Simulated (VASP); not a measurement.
# ScPt (Pm-3m) in VASP: single point with r2SCAN

Aim: the single point of ScPt with r2SCAN.

Everything below comes from runs of VASP 6.6.1. Logs are shortened: lines on timing, memory, paths and dates and some standing lists are left out, and cuts for length are marked.

### Step 1. The cell of the first run

The structure is cubic, space group Pm-3m (No. 221). The conventional cell has a = 3.261 Å, b = 3.261 Å, c = 3.261 Å, α = 90.00°, β = 90.00°, γ = 90.00°. Sc (site symmetry m-3m) has 8 Pt at 2.82 Å and 6 Sc at 3.26 Å within 3.7 Å. Within 3.7 Å of Pt (site symmetry m-3m) lie 8 Sc at 2.82 Å and 6 Pt at 3.26 Å.

### Step 2. Single point, r2SCAN

The input, POSCAR:

```
ScPt
1.0
    3.2610161793      0.0000000000      0.0000000000
    0.0000000000      3.2610161793      0.0000000000
    0.0000000000      0.0000000000      3.2610161793
Sc Pt
1 1
Direct
    0.5000000000      0.5000000000      0.5000000000
    0.0000000000      0.0000000000      0.0000000000
```

The input, INCAR.step1:

```
SYSTEM = ScPt
  PREC = Accurate
  ENCUT = 550
  ISMEAR = 0
  SIGMA = 0.1
  LREAL = .False.
  LASPH = .True.
  NELM = 120
  NBANDS = 18
  GGA = PE
  ALGO = Normal
  EDIFF = 1E-5
  LWAVE = .True.
  LCHARG = .False.
  GGA_COMPAT = .False.
```

The input, INCAR.step2:

```
SYSTEM = ScPt
  PREC = Accurate
  ENCUT = 550
  EDIFF = 1E-6
  ISMEAR = 0
  SIGMA = 0.1
  LREAL = .False.
  LASPH = .True.
  NELM = 120
  ALGO = Normal
  ISIF = 2
  LWAVE = .False.
  LCHARG = .True.
  METAGGA = R2SCAN
  LMIXTAU = .True.
  LELF = .True.
  LVHAR = .True.
  NBANDS = 18
  ISTART = 1
  GGA_COMPAT = .False.
```

The input, KPOINTS:

```
Automatic mesh
0
Gamma
  12 12 12
  0 0 0
```

Potentials or basis: VASP PAW PBE potentials, release 64 (Sc_sv, Pt).

Started as:

```console
cat potpaw_PBE.64/Sc_sv/POTCAR potpaw_PBE.64/Pt/POTCAR > POTCAR
cp INCAR.step1 INCAR
mpirun -np 1 vasp_std > vasp.out
cp INCAR.step2 INCAR
mpirun -np 1 vasp_std > vasp.out
```

OUTCAR:

```text
SYSTEM = ScPt
   PREC = Accurate
   ENCUT = 550
   EDIFF = 1E-6
   ISMEAR = 0
   LREAL = .False.
   LASPH = .True.
   NELM = 120
   ISIF = 2
   METAGGA = R2SCAN
   ISTART = 1

 ion  position               nearest neighbor table
   1  0.500  0.500  0.500-   2 2.82   2 2.82   2 2.82   2 2.82   2 2.82   2 2.82   2 2.82   2 2.82

   2  0.000  0.000  0.000-   1 2.82   1 2.82   1 2.82   1 2.82   1 2.82   1 2.82   1 2.82   1 2.82

  LATTYP: Found a simple cubic cell.
 ALAT       =     3.2610161793

  Lattice vectors:

 A1 = (   3.2610161793,   0.0000000000,   0.0000000000)
 A2 = (   0.0000000000,   3.2610161793,   0.0000000000)
 A3 = (   0.0000000000,   0.0000000000,   3.2610161793)

Analysis of symmetry for initial positions (statically):
=====================================================================
 Subroutine PRICEL returns:
 Original cell was already a primitive cell.

 Routine SETGRP: Setting up the symmetry group for a
 simple cubic supercell.

 Subroutine GETGRP returns: Found 48 space group operations
 (whereof 48 operations were pure point group operations)
 out of a pool of 48 trial point group operations.

The static configuration has the point symmetry O_h .

Analysis of symmetry for dynamics (positions and initial velocities):
=====================================================================
 Subroutine PRICEL returns:
 Original cell was already a primitive cell.

 Routine SETGRP: Setting up the symmetry group for a
 simple cubic supercell.

 Subroutine GETGRP returns: Found 48 space group operations
 (whereof 48 operations were pure point group operations)
 out of a pool of 48 trial point group operations.

The dynamic configuration has the point symmetry O_h .

 Subroutine INISYM returns: Found 48 space group operations
 (whereof 48 operations are pure point group operations),
 and found     1 'primitive' translations

----------------------------------------------------------------------------------------

                                     Primitive cell

  volume of cell :      34.6784

  direct lattice vectors                    reciprocal lattice vectors
     3.261016179  0.000000000  0.000000000     0.306652879  0.000000000  0.000000000
     0.000000000  3.261016179  0.000000000     0.000000000  0.306652879  0.000000000
     0.000000000  0.000000000  3.261016179     0.000000000  0.000000000  0.306652879

  length of vectors
     3.261016179  3.261016179  3.261016179     0.306652879  0.306652879  0.306652879

  position of ions in fractional coordinates (direct lattice)
     0.500000000  0.500000000  0.500000000
     0.000000000  0.000000000  0.000000000

  ion indices of the primitive-cell ions
   primitive index   ion index
                 1           1
                 2           2

----------------------------------------------------------------------------------------

 KPOINTS: Automatic mesh

Automatic generation of k-mesh.
 Grid dimensions read from file:
 generate k-points for:   12   12   12

 Generating k-lattice:

  Cartesian coordinates                     Fractional coordinates (reciprocal lattice)
     0.025554407  0.000000000  0.000000000     0.083333333  0.000000000  0.000000000
     0.000000000  0.025554407  0.000000000     0.000000000  0.083333333  0.000000000
     0.000000000  0.000000000  0.025554407     0.000000000  0.000000000  0.083333333

  Length of vectors
     0.025554407  0.025554407  0.025554407

  Shift w.r.t. Gamma in fractional coordinates (k-lattice)
     0.000000000  0.000000000  0.000000000

 Subroutine IBZKPT returns following result:
 ===========================================

 Found     84 irreducible k-points:

 Following reciprocal coordinates:
            Coordinates               Weight
  0.000000  0.000000  0.000000      1.000000
  0.083333  0.000000  0.000000      6.000000
  0.166667  0.000000  0.000000      6.000000
  0.250000  0.000000  0.000000      6.000000
  0.333333  0.000000  0.000000      6.000000
  0.416667  0.000000  0.000000      6.000000
[... 16 lines left out ...]
  0.333333  0.333333  0.000000     12.000000
  0.416667  0.333333  0.000000     24.000000
 [... further k-points ...]
   k-points           NKPTS =     84   k-points in BZ     NKDIM =     84   number of bands    NBANDS=     18
   number of dos      NEDOS =    301   number of ions     NIONS =      2
   total plane-waves  NPLWV =  21952
   dimension x,y,z NGX =    28 NGY =   28 NGZ =   28
   dimension x,y,z NGXF=    56 NGYF=   56 NGZF=   56
   ions per type =               1   1
   NGX,Y,Z   is equivalent  to a cutoff of  14.27, 14.27, 14.27 a.u.
   NGXF,Y,Z  is equivalent  to a cutoff of  28.55, 28.55, 28.55 a.u.
 SYSTEM =  ScPt
   PREC   = accura    normal or accurate (medium, high low for compatibility)
   ISTART =      1    job   : 0-new  1-cont  2-samecut
   ICHARG =      0    charge: 1-file 2-atom 10-const
   ISPIN  =      1    spin polarized calculation?
   LNONCOLLINEAR =      F non collinear calculations
   LSORBIT =      F    spin-orbit coupling
   LASPH  =      T    aspherical Exc in radial PAW
   ENCUT  =  550.0 eV  40.42 Ry    6.36 a.u.   6.24  6.24  6.24*2*pi/ulx,y,z
   NELM   =    120;   NELMIN=  2; NELMDL=  0     # of ELM steps
   EDIFF  = 0.1E-05   stopping-criterion for ELM
   LREAL  =      F    real-space projection
   EDIFFG = 0.1E-04   stopping-criterion for IOM
   NSW    =      0    number of steps for IOM
   IBRION =     -1    ionic relax: 0-MD 1-quasi-New 2-CG
   NFREE  =      0    steps in history (QN), initial steepest desc. (CG)
   ISIF   =      2    stress and relaxation
   ISYM   =      2    0-nonsym 1-usesym 2-fastsym
   POTIM  = 0.5000    time-step for ionic-motion
   TEBEG  =    0.0;   TEEND  =   0.0 temperature during run
   PSTRESS=    0.0 pullay stress
   NELECT =      21.0000    total number of electrons
   NUPDOWN=      -1.0000    fix difference up-down
   EMIN   =  10.00;   EMAX   =-10.00  energy-range for DOS
   EFERMI =   0.00;   METHOD = LEGACY
   ISMEAR =     0;   SIGMA  =   0.10  broadening in eV -4-tet -1-fermi 0-gaus
   EFERMI_NEDOS =   21; number of points for ismear=-14 and -15
   IALGO  =     38    algorithm
   IMIX   =      4    mixing-type and parameters
     AMIX     =   0.40;   BMIX     =  1.00
     AMIX_MAG =   1.60;   BMIX_MAG =  1.00
  volume/ion in A,a.u.               =      17.34       117.01
  Fermi-wavevector in a.u.,A,eV,Ry     =   1.385038  2.617342 26.100462  1.918330
  Thomas-Fermi vector in A             =   2.509486
   LORBIT       =      0    0 simple, 1 ext, 2 COOP (PROOUT), +10 PAW based schemes
   METAGGA = R2SCAN    functional components
   LHFCALC =     F    Hartree Fock is set to
   AEXX    =    0.0000 exact exchange contribution
   IVDW    =     0    specifies the selected vdW correction
   LEPSILON=     F    determine dielectric tensor
   LRPA    =     F    only Hartree local field effects (RPA)
 non-spin polarized calculation
 Gauss-broadening in eV      SIGMA  =   0.10
  energy-cutoff  :      550.00
  volume of cell :       34.68
 maximum number of plane-waves:      1064
 NGX is ok and might be reduce to    28
   NGX = 13   NGY = 13   NGZ = 13

 number of electron      20.9999998 magnetization

 Free energy of the ion-electron system (eV)
  ---------------------------------------------------
  ext. energy  EPLUGINS =         0.00000000
  ---------------------------------------------------
  free energy    TOTEN  =       -65.48188011 eV

  energy without entropy =      -65.47468546  energy(sigma->0) =      -65.47828279

 E-fermi :   8.1253     XC(G=0): -12.9603

 val. band max:        8.1145987876   @ k =   0.4167   0.2500   0.2500
 cond. band min:       8.1286831444   @ k =   0.4167   0.3333   0.2500
 fundamental gap:      0.0140843568
 Fermi energy:         8.1252747747

 k-point     1 :       0.0000    0.0000    0.0000
  band No.  band energies     occupation
      1     -43.8608      2.00000
      2     -21.4191      2.00000
      3     -21.4191      2.00000
      4     -21.4191      2.00000
      5      -0.4593      2.00000
      6       2.5868      2.00000
[... 10 lines left out ...]
     17      15.7922      0.00000
     18      15.7922      0.00000

 k-point     2 :       0.0833    0.0000    0.0000
  band No.  band energies     occupation
      1     -43.8592      2.00000
      2     -21.4360      2.00000
      3     -21.4182      2.00000
      4     -21.4182      2.00000
      5      -0.3254      2.00000
      6       2.6339      2.00000
[... 10 lines left out ...]
     17      16.2382      0.00000
     18      16.2382      0.00000

 k-point     3 :       0.1667    0.0000    0.0000
  band No.  band energies     occupation
      1     -43.8550      2.00000
      2     -21.4822      2.00000
      3     -21.4159      2.00000
      4     -21.4159      2.00000
      5       0.0615      2.00000
      6       2.7685      2.00000
[... 10 lines left out ...]
     17      17.3203      0.00000
     18      17.3203      0.00000

 k-point     4 :       0.2500    0.0000    0.0000
  band No.  band energies     occupation
      1     -43.8491      2.00000
      2     -21.5446      2.00000
      3     -21.4128      2.00000
      4     -21.4128      2.00000
      5       0.6503      2.00000
      6       2.9686      2.00000
[... 375 lines left out ...]
      4     -21.3931      2.00000
      5       2.3578      2.00000
      6       3.1635      2.00000
[... 10 lines left out ...]
     17      17.4087      0.00000
     18      19.8817      0.00000

 k-point    23 :       0.3333    0.3333    0.0000
  band No.  band energies     occupation
      1     -43.8284      2.00000
      2     -21.5817      2.00000
      3     -21.5674      2.00000
      4     -21.3923      2.00000
      5       2.1240      2.00000
      6       3.0891      2.00000
[... 10 lines left out ...]
     17      15.8216      0.00000
     18      20.1646      0.00000

 k-point    24 :       0.4167    0.3333    0.0000
  band No.  band energies     occupation
      1     -43.8247      2.00000
      2     -21.6145      2.00000
      3     -21.5665      2.00000
      4     -21.3880      2.00000
      5       2.2554      2.00000
      6       2.9011      2.00000
[... 10 lines left out ...]
     17      15.9602      0.00000
     18      19.2268      0.00000

 [... further k-points ...]

------------------------ aborting loop because EDIFF is reached ----------------------------------------

  FORCE on cell =-STRESS in cart. coord.  units (eV):
  Direction    XX          YY          ZZ          XY          YZ          ZX
  --------------------------------------------------------------------------------------
  -------------------------------------------------------------------------------------
  Total        0.9274475      0.9274475      0.9274475     -0.0000000      0.0000000      0.0000000
  in kB       42.8490361     42.8490361     42.8490361     -0.0000000      0.0000000      0.0000000
  external PRESSURE =      42.8490361 kB  Pullay stress =       0.0000000 kB

 VOLUME and BASIS-vectors are now :
 -----------------------------------------------------------------------------
  energy-cutoff  :      550.00
  volume of cell :       34.68
      direct lattice vectors                 reciprocal lattice vectors
     3.261016179  0.000000000  0.000000000     0.306652879  0.000000000  0.000000000
     0.000000000  3.261016179  0.000000000     0.000000000  0.306652879  0.000000000
     0.000000000  0.000000000  3.261016179     0.000000000  0.000000000  0.306652879

 POSITION                                       TOTAL-FORCE (eV/Angst)
 -----------------------------------------------------------------------------------
      1.63051      1.63051      1.63051         0.000000      0.000000      0.000000
      0.00000      0.00000      0.00000         0.000000      0.000000      0.000000
 -----------------------------------------------------------------------------------
    total drift:                                0.000000      0.000000      0.000000

  FREE ENERGIE OF THE ION-ELECTRON SYSTEM (eV)
  ---------------------------------------------------
  free  energy   TOTEN  =       -65.4818801102 eV

  energy  without entropy=      -65.4746854598  energy(sigma->0) =      -65.47828279
```

Wall time 3.5 min (1 thread of Intel Xeon 8481C, shared host); peak memory 0.21 GiB.

Results:

```yaml
Free_energy: -65.4819 eV
Pressure: 4.3 GPa
Band_gap_on_the_k_mesh: zero (an odd number of electrons rules out a gap without spin polarisation)
```

Caveat: the cell stands under pressure; the PAW data sets were made with another functional, which shifts forces and pressure a little; spin-orbit coupling is left out, which moves the levels of the heavy elements.
